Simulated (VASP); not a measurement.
# Cs2InAgCl6 (Fm-3m) in VASP: notebook

Cs2InAgCl6 is run at these levels: PBEsol; tasks: single point.

Program: VASP 6.6.1. These are calculated values, not measurements. Logs are shortened: lines on timing, memory, paths and dates and some standing lists are left out, and cuts for length are marked.

**1. The cell of the first run**

The structure is cubic, space group Fm-3m (No. 225). The conventional cell has a = 10.171 Å, b = 10.171 Å, c = 10.171 Å, α = 90.00°, β = 90.00°, γ = 90.00°. Within 4.7 Å of Cs (site symmetry -43m) lie 12 Cl at 3.60 Å and 4 In at 4.40 Å and 4 Ag at 4.40 Å. In (site symmetry m-3m) has 6 Cl at 2.50 Å within 3.3 Å. Ag (site symmetry m-3m) has 6 Cl at 2.59 Å within 3.4 Å. Within 3.3 Å of Cl (site symmetry 4mm) lie 1 In at 2.50 Å and 1 Ag at 2.59 Å.

**2. Single point, PBEsol (26.31 Å³/atom)**

INCAR

```
SYSTEM = Cs2InAgCl6
  PREC = Accurate
  ENCUT = 520
  EDIFF = 1E-6
  ISMEAR = 0
  SIGMA = 0.02
  LREAL = .False.
  LASPH = .True.
  NELM = 60
  ALGO = Normal
  ISIF = 2
  LWAVE = .False.
  LCHARG = .False.
  GGA = PS
  NBANDS = 53
```

KPOINTS

```
Automatic mesh
0
Gamma
  6 6 6
  0 0 0
```

POSCAR

```
Cs2InAgCl6
1.0
    0.0000000000      5.0856708832      5.0856708832
    5.0856708832      0.0000000000      5.0856708832
    5.0856708832      5.0856708832      0.0000000000
Cs In Ag Cl
2 1 1 6
Direct
    0.2500000000      0.2500000000      0.2500000000
    0.7500000000      0.7500000000      0.7500000000
    0.0000000000      0.0000000000      0.0000000000
    0.5000000000      0.5000000000      0.5000000000
    0.7543556721      0.2456443279      0.2456443279
    0.2456443279      0.7543556721      0.2456443279
    0.2456443279      0.7543556721      0.7543556721
    0.7543556721      0.2456443279      0.7543556721
    0.2456443279      0.2456443279      0.7543556721
    0.7543556721      0.7543556721      0.2456443279
```

Potentials or basis: VASP PAW PBE potentials, release 64 (Cs_sv, In_d, Ag, Cl).

Launch:

```
> cat potpaw_PBE.64/Cs_sv/POTCAR potpaw_PBE.64/In_d/POTCAR potpaw_PBE.64/Ag/POTCAR potpaw_PBE.64/Cl/POTCAR > POTCAR
> mpirun -np 1 vasp_std > vasp.out
```

OUTCAR:

```text
SYSTEM = Cs2InAgCl6
   PREC = Accurate
   ENCUT = 520
   EDIFF = 1E-6
   ISMEAR = 0
   LREAL = .False.
   LASPH = .True.
   NELM = 60
   ISIF = 2
   GGA = PS

 ion  position               nearest neighbor table
   1  0.250  0.250  0.250-
   2  0.750  0.750  0.750-
   3  0.000  0.000  0.000-   5 2.50   6 2.50   7 2.50   8 2.50   9 2.50  10 2.50
   4  0.500  0.500  0.500-   5 2.59   6 2.59   7 2.59   8 2.59   9 2.59  10 2.59
   5  0.754  0.246  0.246-   3 2.50   4 2.59
   6  0.246  0.754  0.246-   3 2.50   4 2.59
   7  0.246  0.754  0.754-   3 2.50   4 2.59
   8  0.754  0.246  0.754-   3 2.50   4 2.59
   9  0.246  0.246  0.754-   3 2.50   4 2.59
  10  0.754  0.754  0.246-   3 2.50   4 2.59

  LATTYP: Found a face centered cubic cell.
 ALAT       =    10.1713417664

  Lattice vectors:

 A1 = (   0.0000000000,   5.0856708832,   5.0856708832)
 A2 = (   5.0856708832,   0.0000000000,   5.0856708832)
 A3 = (   5.0856708832,   5.0856708832,   0.0000000000)

Analysis of symmetry for initial positions (statically):
=====================================================================
 Subroutine PRICEL returns:
 Original cell was already a primitive cell.

 Routine SETGRP: Setting up the symmetry group for a
 face centered cubic supercell.

 Subroutine GETGRP returns: Found 48 space group operations
 (whereof 48 operations were pure point group operations)
 out of a pool of 48 trial point group operations.

The static configuration has the point symmetry O_h .

Analysis of symmetry for dynamics (positions and initial velocities):
=====================================================================
 Subroutine PRICEL returns:
 Original cell was already a primitive cell.

 Routine SETGRP: Setting up the symmetry group for a
 face centered cubic supercell.

 Subroutine GETGRP returns: Found 48 space group operations
 (whereof 48 operations were pure point group operations)
 out of a pool of 48 trial point group operations.

The dynamic configuration has the point symmetry O_h .

 Subroutine INISYM returns: Found 48 space group operations
 (whereof 48 operations are pure point group operations),
 and found     1 'primitive' translations

----------------------------------------------------------------------------------------

                                     Primitive cell

  volume of cell :     263.0721

  direct lattice vectors                    reciprocal lattice vectors
     0.000000000  5.085670883  5.085670883    -0.098315446  0.098315446  0.098315446
     5.085670883  0.000000000  5.085670883     0.098315446 -0.098315446  0.098315446
     5.085670883  5.085670883  0.000000000     0.098315446  0.098315446 -0.098315446

  length of vectors
     7.192224737  7.192224737  7.192224737     0.170287347  0.170287347  0.170287347

  position of ions in fractional coordinates (direct lattice)
     0.250000000  0.250000000  0.250000000
     0.750000000  0.750000000  0.750000000
     0.000000000  0.000000000  0.000000000
     0.500000000  0.500000000  0.500000000
     0.754355672  0.245644328  0.245644328
     0.245644328  0.754355672  0.245644328
     0.245644328  0.754355672  0.754355672
     0.754355672  0.245644328  0.754355672
     0.245644328  0.245644328  0.754355672
     0.754355672  0.754355672  0.245644328

  ion indices of the primitive-cell ions
   primitive index   ion index
                 1           1
                 2           2
                 3           3
                 4           4
                 5           5
                 6           6
                 7           7
                 8           8
                 9           9
                10          10

----------------------------------------------------------------------------------------

 KPOINTS: Automatic mesh

Automatic generation of k-mesh.
 Grid dimensions read from file:
 generate k-points for:    6    6    6

 Generating k-lattice:

  Cartesian coordinates                     Fractional coordinates (reciprocal lattice)
    -0.016385908  0.016385908  0.016385908     0.166666667  0.000000000  0.000000000
     0.016385908 -0.016385908  0.016385908     0.000000000  0.166666667  0.000000000
     0.016385908  0.016385908 -0.016385908     0.000000000  0.000000000  0.166666667

  Length of vectors
     0.028381225  0.028381225  0.028381225

  Shift w.r.t. Gamma in fractional coordinates (k-lattice)
     0.000000000  0.000000000  0.000000000

 Subroutine IBZKPT returns following result:
 ===========================================

 Found     16 irreducible k-points:

 Following reciprocal coordinates:
            Coordinates               Weight
  0.000000  0.000000  0.000000      1.000000
  0.166667  0.000000  0.000000      8.000000
  0.333333  0.000000  0.000000      8.000000
  0.500000  0.000000  0.000000      4.000000
  0.166667  0.166667  0.000000      6.000000
  0.333333  0.166667  0.000000     24.000000
[... 8 lines left out ...]
 -0.333333  0.333333  0.166667     24.000000
 -0.333333  0.500000  0.166667     12.000000
   k-points           NKPTS =     16   k-points in BZ     NKDIM =     16   number of bands    NBANDS=     53
   number of dos      NEDOS =    301   number of ions     NIONS =     10
   total plane-waves  NPLWV = 157464
   dimension x,y,z NGX =    54 NGY =   54 NGZ =   54
   dimension x,y,z NGXF=   108 NGYF=  108 NGZF=  108
   ions per type =               2   1   1   6
   NGX,Y,Z   is equivalent  to a cutoff of  12.48, 12.48, 12.48 a.u.
   NGXF,Y,Z  is equivalent  to a cutoff of  24.96, 24.96, 24.96 a.u.
 SYSTEM =  Cs2InAgCl6
   PREC   = accura    normal or accurate (medium, high low for compatibility)
   ISTART =      0    job   : 0-new  1-cont  2-samecut
   ICHARG =      2    charge: 1-file 2-atom 10-const
   ISPIN  =      1    spin polarized calculation?
   LNONCOLLINEAR =      F non collinear calculations
   LSORBIT =      F    spin-orbit coupling
   LASPH  =      T    aspherical Exc in radial PAW
   ENCUT  =  520.0 eV  38.22 Ry    6.18 a.u.  13.37 13.37 13.37*2*pi/ulx,y,z
   NELM   =     60;   NELMIN=  2; NELMDL= -5     # of ELM steps
   EDIFF  = 0.1E-05   stopping-criterion for ELM
   LREAL  =      F    real-space projection
   EDIFFG = 0.1E-04   stopping-criterion for IOM
   NSW    =      0    number of steps for IOM
   IBRION =     -1    ionic relax: 0-MD 1-quasi-New 2-CG
   NFREE  =      0    steps in history (QN), initial steepest desc. (CG)
   ISIF   =      2    stress and relaxation
   ISYM   =      2    0-nonsym 1-usesym 2-fastsym
   POTIM  = 0.5000    time-step for ionic-motion
   TEBEG  =    0.0;   TEEND  =   0.0 temperature during run
   PSTRESS=    0.0 pullay stress
   NELECT =      84.0000    total number of electrons
   NUPDOWN=      -1.0000    fix difference up-down
   EMIN   =  10.00;   EMAX   =-10.00  energy-range for DOS
   EFERMI =   0.00;   METHOD = LEGACY
   ISMEAR =     0;   SIGMA  =   0.02  broadening in eV -4-tet -1-fermi 0-gaus
   EFERMI_NEDOS =   21; number of points for ismear=-14 and -15
   IALGO  =     38    algorithm
   IMIX   =      4    mixing-type and parameters
     AMIX     =   0.40;   BMIX     =  1.00
     AMIX_MAG =   1.60;   BMIX_MAG =  1.00
  volume/ion in A,a.u.               =      26.31       177.53
  Fermi-wavevector in a.u.,A,eV,Ry     =   1.118947  2.114504 17.035083  1.252043
  Thomas-Fermi vector in A             =   2.255583
   LORBIT       =      0    0 simple, 1 ext, 2 COOP (PROOUT), +10 PAW based schemes
   GGA     = PS    functional components
   LHFCALC =     F    Hartree Fock is set to
   AEXX    =    0.0000 exact exchange contribution
   IVDW    =     0    specifies the selected vdW correction
   LEPSILON=     F    determine dielectric tensor
   LRPA    =     F    only Hartree local field effects (RPA)
 non-spin polarized calculation
 Gauss-broadening in eV      SIGMA  =   0.02
  energy-cutoff  :      520.00
  volume of cell :      263.07
 maximum number of plane-waves:      7120
 NGX is ok and might be reduce to    54
   NGX = 27   NGY = 27   NGZ = 27

 number of electron      84.0000001 magnetization

 Free energy of the ion-electron system (eV)
  ---------------------------------------------------
  ext. energy  EPLUGINS =         0.00000000
  ---------------------------------------------------
  free energy    TOTEN  =       -33.96345910 eV

  energy without entropy =      -33.96345910  energy(sigma->0) =      -33.96345910

 E-fermi :   2.3814     XC(G=0):  -9.2476

 val. band max:        2.2932921708   @ k =   0.0000   0.0000   0.0000
 cond. band min:       3.0292764233   @ k =   0.0000   0.0000   0.0000
 fundamental gap:      0.7359842525
 Fermi energy:         2.3814430757

 k-point     1 :       0.0000    0.0000    0.0000
  band No.  band energies     occupation
      1     -17.6253      2.00000
      2     -17.5915      2.00000
      3     -12.6715      2.00000
      4     -12.6715      2.00000
      5     -12.6647      2.00000
      6     -12.0335      2.00000
[... 45 lines left out ...]
     52       8.5605      0.00000
     53       8.8337      0.00000

 k-point     2 :       0.1667    0.0000    0.0000
  band No.  band energies     occupation
      1     -17.6224      2.00000
      2     -17.5931      2.00000
      3     -12.6773      2.00000
      4     -12.6773      2.00000
      5     -12.6391      2.00000
      6     -12.0814      2.00000
[... 45 lines left out ...]
     52       8.7390      0.00000
     53       8.9885      0.00000
[... 726 lines left out ...]
     52       9.3821      0.00000
     53       9.7434      0.00000

 k-point    16 :      -0.3333    0.5000    0.1667
  band No.  band energies     occupation
      1     -17.6075      2.00000
      2     -17.6020      2.00000
      3     -12.7776      2.00000
      4     -12.6805      2.00000
      5     -12.4923      2.00000
      6     -12.0817      2.00000
[... 45 lines left out ...]
     52       9.4951      0.00000
     53       9.7893      0.00000

------------------------ aborting loop because EDIFF is reached ----------------------------------------

  FORCE on cell =-STRESS in cart. coord.  units (eV):
  Direction    XX          YY          ZZ          XY          YZ          ZX
  --------------------------------------------------------------------------------------
  -------------------------------------------------------------------------------------
  Total        3.9118743      3.9118743      3.9118743     -0.0000000      0.0000000     -0.0000000
  in kB       23.8243314     23.8243314     23.8243314     -0.0000000      0.0000000     -0.0000000
  external PRESSURE =      23.8243314 kB  Pullay stress =       0.0000000 kB

 VOLUME and BASIS-vectors are now :
 -----------------------------------------------------------------------------
  energy-cutoff  :      520.00
  volume of cell :      263.07
      direct lattice vectors                 reciprocal lattice vectors
     0.000000000  5.085670883  5.085670883    -0.098315446  0.098315446  0.098315446
     5.085670883  0.000000000  5.085670883     0.098315446 -0.098315446  0.098315446
     5.085670883  5.085670883  0.000000000     0.098315446  0.098315446 -0.098315446

 POSITION                                       TOTAL-FORCE (eV/Angst)
 -----------------------------------------------------------------------------------
      2.54284      2.54284      2.54284        -0.000000     -0.000000     -0.000000
      7.62851      7.62851      7.62851        -0.000000      0.000000     -0.000000
      0.00000      0.00000      0.00000        -0.000000      0.000000     -0.000000
      5.08567      5.08567      5.08567        -0.000000      0.000000     -0.000000
      2.49853      5.08567      5.08567         0.004392      0.000000     -0.000000
      5.08567      2.49853      5.08567        -0.000000      0.004392     -0.000000
      7.67281      5.08567      5.08567        -0.004392      0.000000     -0.000000
      5.08567      7.67281      5.08567        -0.000000     -0.004392     -0.000000
      5.08567      5.08567      2.49853        -0.000000      0.000000      0.004392
      5.08567      5.08567      7.67281        -0.000000      0.000000     -0.004392
 -----------------------------------------------------------------------------------
    total drift:                                0.000000      0.000000      0.000000

  FREE ENERGIE OF THE ION-ELECTRON SYSTEM (eV)
  ---------------------------------------------------
  free  energy   TOTEN  =       -33.9634591023 eV

  energy  without entropy=      -33.9634591023  energy(sigma->0) =      -33.96345910
```

Run time: 2.8 min. Hardware: 1 thread of AMD EPYC 9R45 (Zen 5), shared host; peak memory 0.5 GiB.

What came out:

| Item | Value |
| --- | --- |
| Free energy | -33.9635 eV |
| Pressure | 2.4 GPa |
| Largest force | 0.004 eV/Å |
| Band gap on the k mesh | 0.74 eV |

Forces on the atoms (eV/Å):
```
Cs   0.000  0.000  0.000
Cs   0.000  0.000  0.000
In   0.000  0.000  0.000
Ag   0.000  0.000  0.000
Cl   0.004  0.000  0.000
Cl   0.000  0.004  0.000
Cl  -0.004  0.000  0.000
Cl   0.000 -0.004  0.000
Cl   0.000  0.000  0.004
Cl   0.000  0.000 -0.004
```

Levels at points of the mesh, in eV from the valence-band top:
| k point | band 39 | band 40 | band 41 | band 42 | band 43 | band 44 | band 45 | band 46 |
| --- | --- | --- | --- | --- | --- | --- | --- | --- |
| (0.00, 0.00, 0.00) | -1.33 | -1.33 | 0.00 | 0.00 | 0.74 | 4.79 | 4.79 | 4.79 |
| (0.50, 0.00, 0.00) | -1.57 | -1.57 | -0.67 | -0.67 | 2.57 | 3.91 | 6.14 | 6.17 |
| (0.50, 0.50, 0.00) | -1.35 | -1.31 | -1.31 | -0.01 | 3.55 | 6.12 | 6.17 | 6.17 |

Caveat: the PAW data sets were made with another functional, which shifts forces and pressure a little; spin-orbit coupling is left out, which moves the levels of the heavy elements.

**3. Single point, PBEsol (27.15 Å³/atom)**

This run uses another cell than the first one, of 27.15 Å³/atom.

INCAR

```
PREC = Accurate ; ENCUT = 520
EDIFF = 1E-7 ; ISMEAR = 0
SIGMA = 0.02 ; LREAL = F
LASPH = T ; NELM = 100
ALGO = Normal ; ISIF = 2
LWAVE = F ; LCHARG = F
GGA = PS ; NBANDS = 53
```

KPOINTS

```
regular mesh
0
Gamma
  6 6 6
```

POSCAR

```
Cs2InAgCl6
1.0
    0.0000000000      5.1392081952      5.1392081952
    5.1392081952      0.0000000000      5.1392081952
    5.1392081952      5.1392081952      0.0000000000
Cs In Ag Cl
2 1 1 6
Direct
    0.2500000000      0.2500000000      0.2500000000
    0.7500000000      0.7500000000      0.7500000000
    0.0000000000      0.0000000000      0.0000000000
    0.5000000000      0.5000000000      0.5000000000
    0.7552029339      0.2447970661      0.2447970661
    0.2447970661      0.7552029339      0.2447970661
    0.2447970661      0.7552029339      0.7552029339
    0.7552029339      0.2447970661      0.7552029339
    0.2447970661      0.2447970661      0.7552029339
    0.7552029339      0.7552029339      0.2447970661
```

Potentials or basis: VASP PAW PBE potentials, release 64 (Cs_sv, In_d, Ag, Cl).

Launch:

```
> cat potpaw_PBE.64/Cs_sv/POTCAR potpaw_PBE.64/In_d/POTCAR potpaw_PBE.64/Ag/POTCAR potpaw_PBE.64/Cl/POTCAR > POTCAR
> mpirun -np 1 vasp_std > vasp.out
```

Wall time 3 min (1 thread of AMD EPYC 9R45 (Zen 5), shared host); peak memory 0.5 GiB.

It converged, with:

```
Free energy            : -34.0553 eV
Pressure               : 1.1 GPa
Largest force          : 0.005 eV/Å
Band gap on the k mesh : 0.76 eV
```

Forces in eV/Å, atoms in the order of the input:
```
Cs   0.000  0.000  0.000
Cs   0.000  0.000  0.000
In   0.000  0.000  0.000
Ag   0.000  0.000  0.000
Cl   0.005  0.000  0.000
Cl   0.000  0.005  0.000
Cl  -0.005  0.000  0.000
Cl   0.000 -0.005  0.000
Cl   0.000  0.000  0.005
Cl   0.000  0.000 -0.005
```

Levels at points of the mesh, in eV from the valence-band top:
```tsv
k point	band 38	band 39	band 40	band 41	band 42	band 43	band 44	band 45	band 46	band 47
(0.00, 0.00, 0.00)	-1.21	-1.21	-1.21	0.00	0.00	0.76	4.87	4.87	4.87	4.94
(0.50, 0.00, 0.00)	-1.49	-1.44	-1.44	-0.63	-0.63	2.57	3.87	6.18	6.27	6.27
(0.50, 0.50, 0.00)	-1.83	-1.23	-1.21	-1.21	0.00	3.47	5.94	6.19	6.19	6.29
```

Caveat: the PAW data sets were made with another functional, which shifts forces and pressure a little; spin-orbit coupling is left out, which moves the levels of the heavy elements. A k mesh can miss the band edges.
